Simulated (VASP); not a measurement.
# RbTeO3 (Pm-3m) in VASP: a series of runs

Runs on RbTeO3. Level: PBEsol+D3(BJ). Tasks: single point.

All numbers are computed with VASP 6.6.1; they aren't measurements. Logs are shortened: lines on timing, memory, paths and dates and some standing lists are left out, and cuts for length are marked.

### 1 The cell of the first run

Symmetry: Pm-3m, No. 221, cubic system. The conventional cell has a = 4.099 Å, b = 4.099 Å, c = 4.099 Å, α = 90.00°, β = 90.00°, γ = 90.00°. Within 3.8 Å of Rb (site symmetry m-3m) lie 12 O at 2.90 Å and 8 Te at 3.55 Å. Te (site symmetry m-3m) has 6 O at 2.05 Å within 2.7 Å. O (site symmetry 4/mmm) has 2 Te at 2.05 Å within 2.7 Å.

### 2 Single point, PBEsol+D3(BJ)

The input, INCAR:

```
PREC     = Accurate       # precision mode
ENCUT    = 520            # plane-wave cutoff, eV
EDIFF    = 1E-6           # SCF threshold, eV
ISMEAR   = 1              # smearing method
SIGMA    = 0.05           # smearing width, eV
LREAL    = False          # projectors in reciprocal space
LASPH    = True           # aspherical terms in the spheres
NELM     = 60             # most SCF steps
ALGO     = Normal         # electronic algorithm
ISIF     = 2              # what is computed and relaxed
LWAVE    = False          # write WAVECAR
LCHARG   = False          # write CHGCAR
GGA      = PS             # functional
IVDW     = 12             # dispersion correction
NBANDS   = 24             # bands
```

The input, KPOINTS:

```
regular mesh
0
Gamma
  5 5 5
```

The input, POSCAR:

```
RbTeO3
1.0
    4.0994183529      0.0000000000      0.0000000000
    0.0000000000      4.0994183529      0.0000000000
    0.0000000000      0.0000000000      4.0994183529
Rb Te O
1 1 3
Direct
    0.0000000000      0.0000000000      0.0000000000
    0.5000000000      0.5000000000      0.5000000000
    0.5000000000      0.5000000000      0.0000000000
    0.5000000000      0.0000000000      0.5000000000
    0.0000000000      0.5000000000      0.5000000000
```

Potentials or basis: VASP PAW PBE potentials, release 64 (Rb_sv, Te, O).

Launch:

```console
> cat potpaw_PBE.64/Rb_sv/POTCAR potpaw_PBE.64/Te/POTCAR potpaw_PBE.64/O/POTCAR > POTCAR
> mpirun -np 1 vasp_std > vasp.out
```

OUTCAR:

```text
PREC = Accurate
   ENCUT = 520
   EDIFF = 1E-6
   ISMEAR = 1
   LREAL = False
   LASPH = True
   NELM = 60
   ISIF = 2
   GGA = PS
   IVDW = 12
 IVDW          = 12

 ion  position               nearest neighbor table
   1  0.000  0.000  0.000-   3 2.90   4 2.90   5 2.90   4 2.90   5 2.90   3 2.90   5 2.90   5 2.90
                             3 2.90   4 2.90   4 2.90   3 2.90   2 3.55   2 3.55   2 3.55   2 3.55
   2  0.500  0.500  0.500-   3 2.05   4 2.05   5 2.05   3 2.05   4 2.05   5 2.05   1 3.55   1 3.55
                             1 3.55   1 3.55   1 3.55   1 3.55   1 3.55   1 3.55
   3  0.500  0.500  0.000-   2 2.05   2 2.05   1 2.90   1 2.90   1 2.90   1 2.90
   4  0.500  0.000  0.500-   2 2.05   2 2.05   1 2.90   1 2.90   1 2.90   1 2.90
   5  0.000  0.500  0.500-   2 2.05   2 2.05   1 2.90   1 2.90   1 2.90   1 2.90

  LATTYP: Found a simple cubic cell.
 ALAT       =     4.0994183529

  Lattice vectors:

 A1 = (   4.0994183529,   0.0000000000,   0.0000000000)
 A2 = (   0.0000000000,   4.0994183529,   0.0000000000)
 A3 = (   0.0000000000,   0.0000000000,   4.0994183529)

Analysis of symmetry for initial positions (statically):
=====================================================================
 Subroutine PRICEL returns:
 Original cell was already a primitive cell.

 Routine SETGRP: Setting up the symmetry group for a
 simple cubic supercell.

 Subroutine GETGRP returns: Found 48 space group operations
 (whereof 48 operations were pure point group operations)
 out of a pool of 48 trial point group operations.

The static configuration has the point symmetry O_h .

Analysis of symmetry for dynamics (positions and initial velocities):
=====================================================================
 Subroutine PRICEL returns:
 Original cell was already a primitive cell.

 Routine SETGRP: Setting up the symmetry group for a
 simple cubic supercell.

 Subroutine GETGRP returns: Found 48 space group operations
 (whereof 48 operations were pure point group operations)
 out of a pool of 48 trial point group operations.

The dynamic configuration has the point symmetry O_h .

 Subroutine INISYM returns: Found 48 space group operations
 (whereof 48 operations are pure point group operations),
 and found     1 'primitive' translations

----------------------------------------------------------------------------------------

                                     Primitive cell

  volume of cell :      68.8917

  direct lattice vectors                    reciprocal lattice vectors
     4.099418353  0.000000000  0.000000000     0.243937045  0.000000000  0.000000000
     0.000000000  4.099418353  0.000000000     0.000000000  0.243937045  0.000000000
     0.000000000  0.000000000  4.099418353     0.000000000  0.000000000  0.243937045

  length of vectors
     4.099418353  4.099418353  4.099418353     0.243937045  0.243937045  0.243937045

  position of ions in fractional coordinates (direct lattice)
     0.000000000  0.000000000  0.000000000
     0.500000000  0.500000000  0.500000000
     0.500000000  0.500000000  0.000000000
     0.500000000  0.000000000  0.500000000
     0.000000000  0.500000000  0.500000000

  ion indices of the primitive-cell ions
   primitive index   ion index
                 1           1
                 2           2
                 3           3
                 4           4
                 5           5

----------------------------------------------------------------------------------------

 KPOINTS: regular mesh

Automatic generation of k-mesh.
 Grid dimensions read from file:
 generate k-points for:    5    5    5

 Generating k-lattice:

  Cartesian coordinates                     Fractional coordinates (reciprocal lattice)
     0.048787409  0.000000000  0.000000000     0.200000000  0.000000000  0.000000000
     0.000000000  0.048787409  0.000000000     0.000000000  0.200000000  0.000000000
     0.000000000  0.000000000  0.048787409     0.000000000  0.000000000  0.200000000

  Length of vectors
     0.048787409  0.048787409  0.048787409

  Shift w.r.t. Gamma in fractional coordinates (k-lattice)
     0.000000000  0.000000000  0.000000000

 Subroutine IBZKPT returns following result:
 ===========================================

 Found     10 irreducible k-points:

 Following reciprocal coordinates:
            Coordinates               Weight
  0.000000  0.000000  0.000000      1.000000
  0.200000  0.000000  0.000000      6.000000
  0.400000  0.000000  0.000000      6.000000
  0.200000  0.200000  0.000000     12.000000
  0.400000  0.200000  0.000000     24.000000
  0.400000  0.400000  0.000000     12.000000
  0.200000  0.200000  0.200000      8.000000
  0.400000  0.200000  0.200000     24.000000
  0.400000  0.400000  0.200000     24.000000
  0.400000  0.400000  0.400000      8.000000
   k-points           NKPTS =     10   k-points in BZ     NKDIM =     10   number of bands    NBANDS=     24
   number of dos      NEDOS =    301   number of ions     NIONS =      5
   total plane-waves  NPLWV =  27000
   dimension x,y,z NGX =    30 NGY =   30 NGZ =   30
   dimension x,y,z NGXF=    60 NGYF=   60 NGZF=   60
   ions per type =               1   1   3
   NGX,Y,Z   is equivalent  to a cutoff of  12.17, 12.17, 12.17 a.u.
   NGXF,Y,Z  is equivalent  to a cutoff of  24.33, 24.33, 24.33 a.u.
 SYSTEM =  unknown system
   PREC   = accura    normal or accurate (medium, high low for compatibility)
   ISTART =      0    job   : 0-new  1-cont  2-samecut
   ICHARG =      2    charge: 1-file 2-atom 10-const
   ISPIN  =      1    spin polarized calculation?
   LNONCOLLINEAR =      F non collinear calculations
   LSORBIT =      F    spin-orbit coupling
   LASPH  =      T    aspherical Exc in radial PAW
   ENCUT  =  520.0 eV  38.22 Ry    6.18 a.u.   7.62  7.62  7.62*2*pi/ulx,y,z
   NELM   =     60;   NELMIN=  2; NELMDL= -5     # of ELM steps
   EDIFF  = 0.1E-05   stopping-criterion for ELM
   LREAL  =      F    real-space projection
   EDIFFG = 0.1E-04   stopping-criterion for IOM
   NSW    =      0    number of steps for IOM
   IBRION =     -1    ionic relax: 0-MD 1-quasi-New 2-CG
   NFREE  =      0    steps in history (QN), initial steepest desc. (CG)
   ISIF   =      2    stress and relaxation
   ISYM   =      2    0-nonsym 1-usesym 2-fastsym
   POTIM  = 0.5000    time-step for ionic-motion
   TEBEG  =    0.0;   TEEND  =   0.0 temperature during run
   PSTRESS=    0.0 pullay stress
   NELECT =      33.0000    total number of electrons
   NUPDOWN=      -1.0000    fix difference up-down
   EMIN   =  10.00;   EMAX   =-10.00  energy-range for DOS
   EFERMI =   0.00;   METHOD = LEGACY
   ISMEAR =     1;   SIGMA  =   0.05  broadening in eV -4-tet -1-fermi 0-gaus
   EFERMI_NEDOS =   21; number of points for ismear=-14 and -15
   IALGO  =     38    algorithm
   IMIX   =      4    mixing-type and parameters
     AMIX     =   0.40;   BMIX     =  1.00
     AMIX_MAG =   1.60;   BMIX_MAG =  1.00
  volume/ion in A,a.u.               =      13.78        92.98
  Fermi-wavevector in a.u.,A,eV,Ry     =   1.280926  2.420598 22.324036  1.640770
  Thomas-Fermi vector in A             =   2.413325
   LORBIT       =      0    0 simple, 1 ext, 2 COOP (PROOUT), +10 PAW based schemes
   GGA     = PS    functional components
   LHFCALC =     F    Hartree Fock is set to
   AEXX    =    0.0000 exact exchange contribution
   IVDW    =    12    specifies the selected vdW correction
   LEPSILON=     F    determine dielectric tensor
   LRPA    =     F    only Hartree local field effects (RPA)
 non-spin polarized calculation
 Methfessel and Paxton  Order N= 1 SIGMA  =   0.05
  energy-cutoff  :      520.00
  volume of cell :       68.89
 maximum number of plane-waves:      1867
   NGX = 15   NGY = 15   NGZ = 15

 number of electron      32.9999982 magnetization

 Free energy of the ion-electron system (eV)
  ---------------------------------------------------
  ext. energy  EPLUGINS =         0.00000000
  ---------------------------------------------------
  free energy    TOTEN  =       -26.40640060 eV

  energy without entropy =      -26.40457673  energy(sigma->0) =      -26.40579264

 E-fermi :   4.7236     XC(G=0): -10.9143

 val. band max:        4.5878249126   @ k =   0.4000   0.2000   0.0000
 cond. band min:       4.7406417110   @ k =   0.4000   0.2000   0.2000
 fundamental gap:      0.1528167984
 Fermi energy:         4.7235604146

 k-point     1 :       0.0000    0.0000    0.0000
  band No.  band energies     occupation
      1     -19.8941      2.00000
      2     -15.3543      2.00000
      3     -12.4516      2.00000
      4     -12.4516      2.00000
      5      -4.5684      2.00000
      6      -4.5684      2.00000
[... 16 lines left out ...]
     23      12.6356      0.00000
     24      13.7307      0.00000

 k-point     2 :       0.2000    0.0000    0.0000
  band No.  band energies     occupation
      1     -19.8670      2.00000
      2     -15.2351      2.00000
      3     -12.7541      2.00000
      4     -12.4442      2.00000
      5      -4.5045      2.00000
      6      -4.4175      2.00000
[... 16 lines left out ...]
     23      12.7563      0.00000
     24      12.9366      0.00000

 k-point     3 :       0.4000    0.0000    0.0000
  band No.  band energies     occupation
      1     -19.8224      2.00000
      2     -14.9667      2.00000
      3     -13.3038      2.00000
      4     -12.4327      2.00000
      5      -4.8446      2.00000
      6      -4.0886      2.00000
[... 16 lines left out ...]
     23      13.8133      0.00000
     24      14.4132      0.00000
[... 136 lines left out ...]
 k-point     9 :       0.4000    0.4000    0.2000
  band No.  band energies     occupation
      1     -19.7672      2.00000
      2     -14.1557      2.00000
      3     -13.3799      2.00000
      4     -13.2044      2.00000
      5      -7.9080      2.00000
      6      -4.3663      2.00000
[... 16 lines left out ...]
     23      14.5317      0.00000
     24      15.0184      0.00000

 k-point    10 :       0.4000    0.4000    0.4000
  band No.  band energies     occupation
      1     -19.7491      2.00000
      2     -13.7668      2.00000
      3     -13.3455      2.00000
      4     -13.3455      2.00000
      5      -9.0499      2.00000
      6      -4.5544      2.00000
[... 16 lines left out ...]
     23      14.6563      0.00000
     24      15.0136      0.00000

------------------------ aborting loop because EDIFF is reached ----------------------------------------

 Edisp (eV)   -1.16726

 E8    (eV) :    -0.7832

  FORCE on cell =-STRESS in cart. coord.  units (eV):
  Direction    XX          YY          ZZ          XY          YZ          ZX
  --------------------------------------------------------------------------------------
  -------------------------------------------------------------------------------------
  Total      -0.20307    -0.20307    -0.20307    -0.00000    -0.00000    -0.00000
  in kB      -4.72279    -4.72279    -4.72279    -0.00000    -0.00000    -0.00000
  external pressure =       -4.72 kB  Pullay stress =        0.00 kB

 VOLUME and BASIS-vectors are now :
 -----------------------------------------------------------------------------
  energy-cutoff  :      520.00
  volume of cell :       68.89
      direct lattice vectors                 reciprocal lattice vectors
     4.099418353  0.000000000  0.000000000     0.243937045  0.000000000  0.000000000
     0.000000000  4.099418353  0.000000000     0.000000000  0.243937045  0.000000000
     0.000000000  0.000000000  4.099418353     0.000000000  0.000000000  0.243937045

 POSITION                                       TOTAL-FORCE (eV/Angst)
 -----------------------------------------------------------------------------------
      0.00000      0.00000      0.00000         0.000000      0.000000      0.000000
      2.04971      2.04971      2.04971         0.000000      0.000000      0.000000
      2.04971      2.04971      0.00000         0.000000      0.000000      0.000000
      2.04971      0.00000      2.04971         0.000000      0.000000      0.000000
      0.00000      2.04971      2.04971         0.000000      0.000000      0.000000
 -----------------------------------------------------------------------------------
    total drift:                                0.000000      0.000000     -0.000000

  FREE ENERGIE OF THE ION-ELECTRON SYSTEM (eV)
  ---------------------------------------------------
  free  energy   TOTEN  =       -27.5736607958 eV

  energy  without entropy=      -27.5718369290  energy(sigma->0) =      -27.57305284
```

Run time: 16 s. Hardware: 1 thread of AMD EPYC 7R43 (Zen 3), shared host; peak memory 0.15 GiB.

What came out:

```
Free energy                : -27.5737 eV
Pressure                   : -0.5 GPa
Band gap on the k mesh     : zero (an odd number of electrons rules out a gap without spin polarisation)
Dispersion energy per atom : -0.233 eV
```

Caveat: three body term missing; the PAW data sets were made with another functional, which shifts forces and pressure a little; spin-orbit coupling is left out, which moves the levels of the heavy elements; an odd number of electrons without spin polarisation forces a metal; a magnetic or distorted state may lie lower.

### 3 Single point, PBEsol+D3(BJ)

This run uses another cell than the first one, of 14.53 Å³/atom.

The input, INCAR:

```
SYSTEM = RbTeO3
ALGO = Normal
EDIFF = 1E-7
ENCUT = 520
GGA = PS
ISIF = 2
ISMEAR = 1
IVDW = 12
LASPH = .True.
LCHARG = .True.
LELF = .True.
LREAL = .False.
LVHAR = .True.
LWAVE = .False.
NBANDS = 24
NELM = 80
PREC = Accurate
SIGMA = 0.05
```

The input, KPOINTS:

```
k-points
0
Gamma
  5 5 5
  0 0 0
```

Edit POSCAR of step 2 so:

```diff
@@ -2,5 +2,5 @@
 1.0
-    4.0994183529      0.0000000000      0.0000000000
-    0.0000000000      4.0994183529      0.0000000000
-    0.0000000000      0.0000000000      4.0994183529
+    4.1723440000      0.0000000000      0.0000000000
+    0.0000000000      4.1723440000      0.0000000000
+    0.0000000000      0.0000000000      4.1723440000
 Rb Te O
```

Potentials or basis: VASP PAW PBE potentials, release 64 (Rb_sv, Te, O).

Launch:

```console
> cat potpaw_PBE.64/Rb_sv/POTCAR potpaw_PBE.64/Te/POTCAR potpaw_PBE.64/O/POTCAR > POTCAR
> mpirun -np 1 vasp_std > vasp.out
```

Run time: 19 s. Hardware: 1 thread of AMD EPYC 7R43 (Zen 3), shared host; peak memory 0.16 GiB.

It converged, with:

- Free energy: -27.4848 eV
- Pressure: -7.1 GPa
- Band gap on the k mesh: zero (an odd number of electrons rules out a gap without spin polarisation)
- Dispersion energy per atom: -0.221 eV

Levels at points of the mesh, in eV from the Fermi level:
```csv
k point,band 14,band 15,band 16,band 17,band 18,band 19,band 20,band 21
"(0.00, 0.00, 0.00)",-1.64,-1.43,-1.43,-1.43,6.60,7.02,7.02,8.25
```

Caveat: three body term missing; the cell stands under tension; the PAW data sets were made with another functional, which shifts forces and pressure a little; spin-orbit coupling is left out, which moves the levels of the heavy elements; an odd number of electrons without spin polarisation forces a metal; a magnetic or distorted state may lie lower.
